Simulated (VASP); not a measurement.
# YbAgGe (P-62m) in VASP: single point with PBEsol+U

Aim: the single point of YbAgGe with PBEsol+U.

Everything below comes from runs of VASP 6.6.1. Logs are shortened: lines on timing, memory, paths and dates and some standing lists are left out, and cuts for length are marked.

### 1 The cell of the first run

The structure is hexagonal, space group P-62m (No. 189). Conventional cell: a = 7.052 Å, b = 7.052 Å, c = 4.139 Å, α = 90.00°, β = 90.00°, γ = 120.00°. Within 3.9 Å of Yb (site symmetry m2m) lie 5 Ge at 2.96 Å and 6 Ag at 3.14 to 3.30 Å and 4 Yb at 3.66 Å. Within 3.6 Å of Ag (site symmetry m2m) lie 4 Ge at 2.69 to 2.72 Å and 2 Ag at 2.99 Å and 6 Yb at 3.14 to 3.30 Å. Ge (site symmetry -62m) has 6 Ag at 2.69 Å and 3 Yb at 2.96 Å within 3.6 Å. Within 3.6 Å of Ge (site symmetry -6) lie 3 Ag at 2.72 Å and 6 Yb at 2.96 Å.

### 2 Single point, PBEsol+U

File POSCAR:

```
YbAgGe
1.0
    7.0524000000      0.0000000000      0.0000000000
   -3.5262000000      6.1075575576      0.0000000000
    0.0000000000      0.0000000000      4.1387000000
Yb Ag Ge
3 3 3
Direct
    0.5799856055     -0.0000000158      0.0000000000
    0.4200143945      0.4200143787      0.0000000000
    0.0000000000      0.5799859978      0.0000000000
    0.2445113441     -0.0000003965      0.5000000000
    0.7554886559      0.7554882593      0.5000000000
    0.0000000000      0.2445119884      0.5000000000
    0.0000000000      0.0000003928      0.0000000000
    0.3333338342      0.6666666147      0.5000000000
    0.6666661658      0.3333327806      0.5000000000
```

File INCAR.step1:

```
SYSTEM = YbAgGe
ALGO = Normal
EDIFF = 1E-6
ENCUT = 520
GGA = PS
ISIF = 2
ISMEAR = 0
KPAR = 4
LASPH = .True.
LCHARG = .True.
LDAU = .True.
LDAUJ = 0 0 0
LDAUL = 3 -1 -1
LDAUPRINT = 1
LDAUTYPE = 2
LDAUU = 6 0 0
LMAXMIX = 6
LREAL = .False.
LWAVE = .False.
NBANDS = 84
NELM = 150
PREC = Accurate
SIGMA = 0.1
```

File KPOINTS.step1:

```
k-points
0
Gamma
  6 6 6
  0 0 0
```

File INCAR.step2:

```
SYSTEM = YbAgGe
ALGO = Normal
EDIFF = 1E-6
ENCUT = 520
GGA = PS
ICHARG = 11
ISIF = 2
ISMEAR = -5
KPAR = 4
LASPH = .True.
LCHARG = .False.
LDAU = .True.
LDAUJ = 0 0 0
LDAUL = 3 -1 -1
LDAUPRINT = 1
LDAUTYPE = 2
LDAUU = 6 0 0
LMAXMIX = 6
LORBIT = 10
LREAL = .False.
LWAVE = .False.
NEDOS = 2001
NELM = 150
PREC = Accurate
SIGMA = 0.1
```

File KPOINTS.step2:

```
k-points
0
Gamma
  9 9 9
  0 0 0
```

Potentials or basis: VASP PAW PBE potentials, release 64 (Yb, Ag, Ge_d).

Launch:

```bash
cat potpaw_PBE.64/Yb/POTCAR potpaw_PBE.64/Ag/POTCAR potpaw_PBE.64/Ge_d/POTCAR > POTCAR
cp INCAR.step1 INCAR
cp KPOINTS.step1 KPOINTS
mpirun -np 4 vasp_std > vasp.out
cp INCAR.step2 INCAR
cp KPOINTS.step2 KPOINTS
mpirun -np 4 vasp_std > vasp.out
```

OUTCAR:

```text
SYSTEM = YbAgGe
   EDIFF = 1E-6
   ENCUT = 520
   GGA = PS
   ICHARG = 11
   ISIF = 2
   ISMEAR = -5
   LASPH = .True.
   LORBIT = 10
   LREAL = .False.
   NELM = 150
   PREC = Accurate

 ion  position               nearest neighbor table
   1  0.580  1.000  0.000-   9 2.96   9 2.96   8 2.96   8 2.96   7 2.96   4 3.14   4 3.14   6 3.30
                             6 3.30   5 3.30   5 3.30   3 3.66   2 3.66   2 3.66   3 3.66
   2  0.420  0.420  0.000-   8 2.96   8 2.96   9 2.96   9 2.96   7 2.96   5 3.14   5 3.14   6 3.30
                             6 3.30   4 3.30   4 3.30   3 3.66   1 3.66   1 3.66   3 3.66
   3  0.000  0.580  0.000-   9 2.96   9 2.96   8 2.96   8 2.96   7 2.96   6 3.14   6 3.14   5 3.30
                             5 3.30   4 3.30   4 3.30   1 3.66   2 3.66   1 3.66   2 3.66
   4  0.245  1.000  0.500-   7 2.69   7 2.69   9 2.72   8 2.72   5 2.99   6 2.99   1 3.14   1 3.14
                             3 3.30   3 3.30   2 3.30   2 3.30
   5  0.755  0.755  0.500-   7 2.69   7 2.69   8 2.72   9 2.72   4 2.99   6 2.99   2 3.14   2 3.14
                             3 3.30   3 3.30   1 3.30   1 3.30
   6  0.000  0.245  0.500-   7 2.69   7 2.69   8 2.72   9 2.72   4 2.99   5 2.99   3 3.14   3 3.14
                             1 3.30   1 3.30   2 3.30   2 3.30
   7  0.000  0.000  0.000-   6 2.69   6 2.69   4 2.69   4 2.69   5 2.69   5 2.69   2 2.96   1 2.96
                             3 2.96
   8  0.333  0.667  0.500-   5 2.72   6 2.72   4 2.72   2 2.96   2 2.96   1 2.96   1 2.96   3 2.96
                             3 2.96
   9  0.667  0.333  0.500-   4 2.72   6 2.72   5 2.72   1 2.96   1 2.96   2 2.96   2 2.96   3 2.96
                             3 2.96

  LATTYP: Found a hexagonal cell.
 ALAT       =     7.0524000000
 C/A-ratio  =     0.5868498667

  Lattice vectors:

 A1 = (   7.0524000000,   0.0000000000,   0.0000000000)
 A2 = (  -3.5262000000,   6.1075575576,   0.0000000000)
 A3 = (   0.0000000000,   0.0000000000,   4.1387000000)

Analysis of symmetry for initial positions (statically):
=====================================================================
 Subroutine PRICEL returns:
 Original cell was already a primitive cell.

 Routine SETGRP: Setting up the symmetry group for a
 hexagonal supercell.

 Subroutine GETGRP returns: Found 12 space group operations
 (whereof 12 operations were pure point group operations)
 out of a pool of 24 trial point group operations.

The static configuration has the point symmetry D_3h.

Analysis of symmetry for dynamics (positions and initial velocities):
=====================================================================
 Subroutine PRICEL returns:
 Original cell was already a primitive cell.

 Routine SETGRP: Setting up the symmetry group for a
 hexagonal supercell.

 Subroutine GETGRP returns: Found 12 space group operations
 (whereof 12 operations were pure point group operations)
 out of a pool of 24 trial point group operations.

The dynamic configuration has the point symmetry D_3h.

 Subroutine INISYM returns: Found 12 space group operations
 (whereof 12 operations are pure point group operations),
 and found     1 'primitive' translations

----------------------------------------------------------------------------------------

                                     Primitive cell

  volume of cell :     178.2660

[... 133 lines left out ...]
   GGA     = PS    functional components
   LHFCALC =     F    Hartree Fock is set to
   AEXX    =    0.0000 exact exchange contribution
   IVDW    =     0    specifies the selected vdW correction
   LEPSILON=     F    determine dielectric tensor
   LRPA    =     F    only Hartree local field effects (RPA)
 non-spin polarized calculation
 Fermi weights with tetrahedron method with Bloechl corrections
  energy-cutoff  :      520.00
  volume of cell :      178.27
 maximum number of plane-waves:      4820
 NGX is ok and might be reduce to    54

atom =   1  type =  1  l = 3

 onsite density matrix

spin component  1
[... 103 lines left out ...]
  o =  0.9749  v =  0.0000 -0.7048  0.0000  0.5811  0.0000 -0.4069  0.0000  0.0000  0.0000  0.0000  0.0000  0.0000  0.0000  0.0000      0.0000  0.0000  0.0000  0.0000  0.0000  0.0000  0.0000  0.0000  0.0000  0.0000  0.0000  0.0000  0.0000  0.0000
  o =  0.9749  v =  0.0000  0.0000  0.0000  0.0000  0.0000  0.0000  0.0000  0.0000 -0.7048  0.0000  0.5811  0.0000 -0.4069  0.0000      0.0000  0.0000  0.0000  0.0000  0.0000  0.0000  0.0000  0.0000  0.0000  0.0000  0.0000  0.0000  0.0000  0.0000
  o =  0.9790  v =  0.0000  0.0000  0.0000  0.0000  0.0000  0.0000  0.0000 -0.0387  0.0000 -0.4996  0.0000 -0.8654 -0.0000 -0.0000      0.0000  0.0000  0.0000  0.0000  0.0000  0.0000  0.0000  0.0000  0.0000  0.0000  0.0000  0.0000  0.0000  0.0000
  o =  0.9790  v = -0.0387  0.0000 -0.4996  0.0000 -0.8654 -0.0000 -0.0000  0.0000  0.0000  0.0000  0.0000  0.0000  0.0000  0.0000      0.0000  0.0000  0.0000  0.0000  0.0000  0.0000  0.0000  0.0000  0.0000  0.0000  0.0000  0.0000  0.0000  0.0000
  o =  0.9807  v =  0.0000  0.0000  0.0000  0.0000  0.0000  0.0000  0.0000  0.0000 -0.0000 -0.3564 -0.0000  0.2058  0.0000  0.9114      0.0000  0.0000  0.0000  0.0000  0.0000  0.0000  0.0000  0.0000  0.0000  0.0000  0.0000  0.0000  0.0000  0.0000
  o =  0.9807  v =  0.0000 -0.0000 -0.3564 -0.0000  0.2058  0.0000  0.9114  0.0000  0.0000  0.0000  0.0000  0.0000  0.0000  0.0000      0.0000  0.0000  0.0000  0.0000  0.0000  0.0000  0.0000  0.0000  0.0000  0.0000  0.0000  0.0000  0.0000  0.0000
  o =  0.9824  v = -0.0000 -0.5000  0.0000 -0.0000 -0.0000  0.8660 -0.0000  0.0000  0.0000  0.0000  0.0000  0.0000  0.0000  0.0000      0.0000  0.0000  0.0000  0.0000  0.0000  0.0000  0.0000  0.0000  0.0000  0.0000  0.0000  0.0000  0.0000  0.0000
  o =  0.9824  v =  0.0000  0.0000  0.0000  0.0000  0.0000  0.0000  0.0000 -0.0000 -0.5000  0.0000 -0.0000 -0.0000  0.8660 -0.0000      0.0000  0.0000  0.0000  0.0000  0.0000  0.0000  0.0000  0.0000  0.0000  0.0000  0.0000  0.0000  0.0000  0.0000
  o =  0.9836  v =  0.0000  0.5033 -0.0000  0.8138  0.0000  0.2906  0.0000  0.0000  0.0000  0.0000  0.0000  0.0000  0.0000  0.0000      0.0000  0.0000  0.0000  0.0000  0.0000  0.0000  0.0000  0.0000  0.0000  0.0000  0.0000  0.0000  0.0000  0.0000
  o =  0.9836  v =  0.0000  0.0000  0.0000  0.0000  0.0000  0.0000  0.0000  0.0000  0.5033 -0.0000  0.8138  0.0000  0.2906  0.0000      0.0000  0.0000  0.0000  0.0000  0.0000  0.0000  0.0000  0.0000  0.0000  0.0000  0.0000  0.0000  0.0000  0.0000
  o =  0.9861  v = -0.9993  0.0000  0.0193  0.0000  0.0335 -0.0000  0.0000  0.0000  0.0000  0.0000  0.0000  0.0000  0.0000  0.0000      0.0000  0.0000  0.0000  0.0000  0.0000  0.0000  0.0000  0.0000  0.0000  0.0000  0.0000  0.0000  0.0000  0.0000
  o =  0.9861  v =  0.0000  0.0000  0.0000  0.0000  0.0000  0.0000  0.0000 -0.9993  0.0000  0.0193  0.0000  0.0335 -0.0000  0.0000      0.0000  0.0000  0.0000  0.0000  0.0000  0.0000  0.0000  0.0000  0.0000  0.0000  0.0000  0.0000  0.0000  0.0000
  o =  0.9870  v =  0.0000  0.0000  0.0000  0.0000  0.0000  0.0000  0.0000 -0.0000 -0.0000 -0.7893 -0.0000  0.4557  0.0000 -0.4115      0.0000  0.0000  0.0000  0.0000  0.0000  0.0000  0.0000  0.0000  0.0000  0.0000  0.0000  0.0000  0.0000  0.0000
  o =  0.9870  v = -0.0000 -0.0000 -0.7893 -0.0000  0.4557  0.0000 -0.4115  0.0000  0.0000  0.0000  0.0000  0.0000  0.0000  0.0000      0.0000  0.0000  0.0000  0.0000  0.0000  0.0000  0.0000  0.0000  0.0000  0.0000  0.0000  0.0000  0.0000  0.0000

 number of electron     147.0000021 magnetization

 Free energy of the ion-electron system (eV)
  ---------------------------------------------------
  ext. energy  EPLUGINS =         0.00000000
  ---------------------------------------------------
  free energy    TOTEN  =       -38.31557632 eV

  energy without entropy =      -38.31557632  energy(sigma->0) =      -38.31557632

 E-fermi :   5.1413     XC(G=0): -11.7274

 val. band max:        5.1988138957   @ k =   0.3333   0.2222   0.0000
 cond. band min:       5.1453673778   @ k =   0.3333   0.1111   0.3333
 fundamental gap:     -0.0534465179
 Fermi energy:         5.1412515788

 k-point     1 :       0.0000    0.0000    0.0000
  band No.  band energies     occupation
      1     -44.5780      2.00000
      2     -44.5667      2.00000
      3     -44.5666      2.00000
      4     -18.9036      2.00000
      5     -18.8904      2.00000
      6     -18.8904      2.00000
[... 2101 lines left out ...]
     84       9.6460      0.00000
     85      10.4648      0.00000

 [... further k-points ...]

 [bands above 85 left out]

------------------------ aborting loop because EDIFF is reached ----------------------------------------

  FORCE on cell =-STRESS in cart. coord.  units (eV):
  Direction    XX          YY          ZZ          XY          YZ          ZX
  --------------------------------------------------------------------------------------
  -------------------------------------------------------------------------------------
  Total        2.7247883      2.7247883      4.2385128      0.0000000      0.0000000      0.0000000
  in kB       24.4892172     24.4892172     38.0939169      0.0000000      0.0000000      0.0000000
  external PRESSURE =      29.0241171 kB  Pullay stress =       0.0000000 kB

 VOLUME and BASIS-vectors are now :
 -----------------------------------------------------------------------------
  energy-cutoff  :      520.00
  volume of cell :      178.27
      direct lattice vectors                 reciprocal lattice vectors
     7.052400000  0.000000000  0.000000000     0.141795701  0.081865786  0.000000000
    -3.526200000  6.107557558  0.000000000     0.000000000  0.163731572  0.000000000
     0.000000000  0.000000000  4.138700000     0.000000000  0.000000000  0.241621765

 POSITION                                       TOTAL-FORCE (eV/Angst)
 -----------------------------------------------------------------------------------
      0.56409      6.10756      0.00000        -0.059720      0.000000     -0.000000
      1.48105      2.56526      0.00000         0.029860      0.051719     -0.000000
     -2.04515      3.54230      0.00000         0.029860     -0.051719      0.000000
     -1.80181      6.10756      2.06935         0.046335      0.000000      0.000000
      2.66401      4.61419      2.06935        -0.023168     -0.040128      0.000000
     -0.86220      1.49337      2.06935        -0.023168      0.040128      0.000000
     -0.00000      0.00000      0.00000         0.000000      0.000000      0.000000
      0.00000      4.07170      2.06935         0.000000      0.000000      0.000000
      3.52620      2.03585      2.06935         0.000000      0.000000      0.000000
 -----------------------------------------------------------------------------------
    total drift:                               -0.006695      0.011222     -0.000001

  FREE ENERGIE OF THE ION-ELECTRON SYSTEM (eV)
  ---------------------------------------------------
  free  energy   TOTEN  =       -38.3155763175 eV

  energy  without entropy=      -38.3155763175  energy(sigma->0) =      -38.31557632

 total charge

# of ion       s       p       d       f       tot
--------------------------------------------------
    1        2.136   6.078   0.383  13.737  22.334
    2        2.136   6.078   0.383  13.737  22.334
    3        2.136   6.078   0.383  13.737  22.334
    4        0.466   0.390   9.080   0.000   9.937
    5        0.466   0.390   9.080   0.000   9.937
    6        0.466   0.390   9.080   0.000   9.937
    7        1.146   1.190  10.017   0.000  12.353
    8        1.150   1.261   9.994   0.000  12.406
    9        1.150   1.261   9.994   0.000  12.406
--------------------------------------------------
tot         11.254  23.117  58.395  41.212 133.978
```

Run time: 16 min. Hardware: 4 MPI ranks of Intel Xeon Platinum 8488C (Sapphire Rapids), shared host; peak memory 0.82 GiB.

Results:

```
Valence electrons inside the program's atomic spheres : Yb 22.33; Ag 9.94; Ge 12.35, 12.41 (each value once)
```

Eigenvalues of the final occupation matrices:
| site | spin | trace | eigenvalues |
| --- | --- | --- | --- |
| site 1 f | 1 | 6.87 | 0.97 0.98 0.98 0.98 0.98 0.99 0.99 |
| site 1 f | 2 | 6.87 | 0.97 0.98 0.98 0.98 0.98 0.99 0.99 |
| site 2 f | 1 | 6.87 | 0.97 0.98 0.98 0.98 0.98 0.99 0.99 |
| site 2 f | 2 | 6.87 | 0.97 0.98 0.98 0.98 0.98 0.99 0.99 |
| site 3 f | 1 | 6.87 | 0.97 0.98 0.98 0.98 0.98 0.99 0.99 |
| site 3 f | 2 | 6.87 | 0.97 0.98 0.98 0.98 0.98 0.99 0.99 |

Caveat: the PAW data sets were made with another functional, which shifts forces and pressure a little; spin-orbit coupling is left out, which moves the levels of the heavy elements; U without spin polarisation on a metal has little footing. Spin polarisation is off, so any magnetic state and its effect on volume and gap are missing.
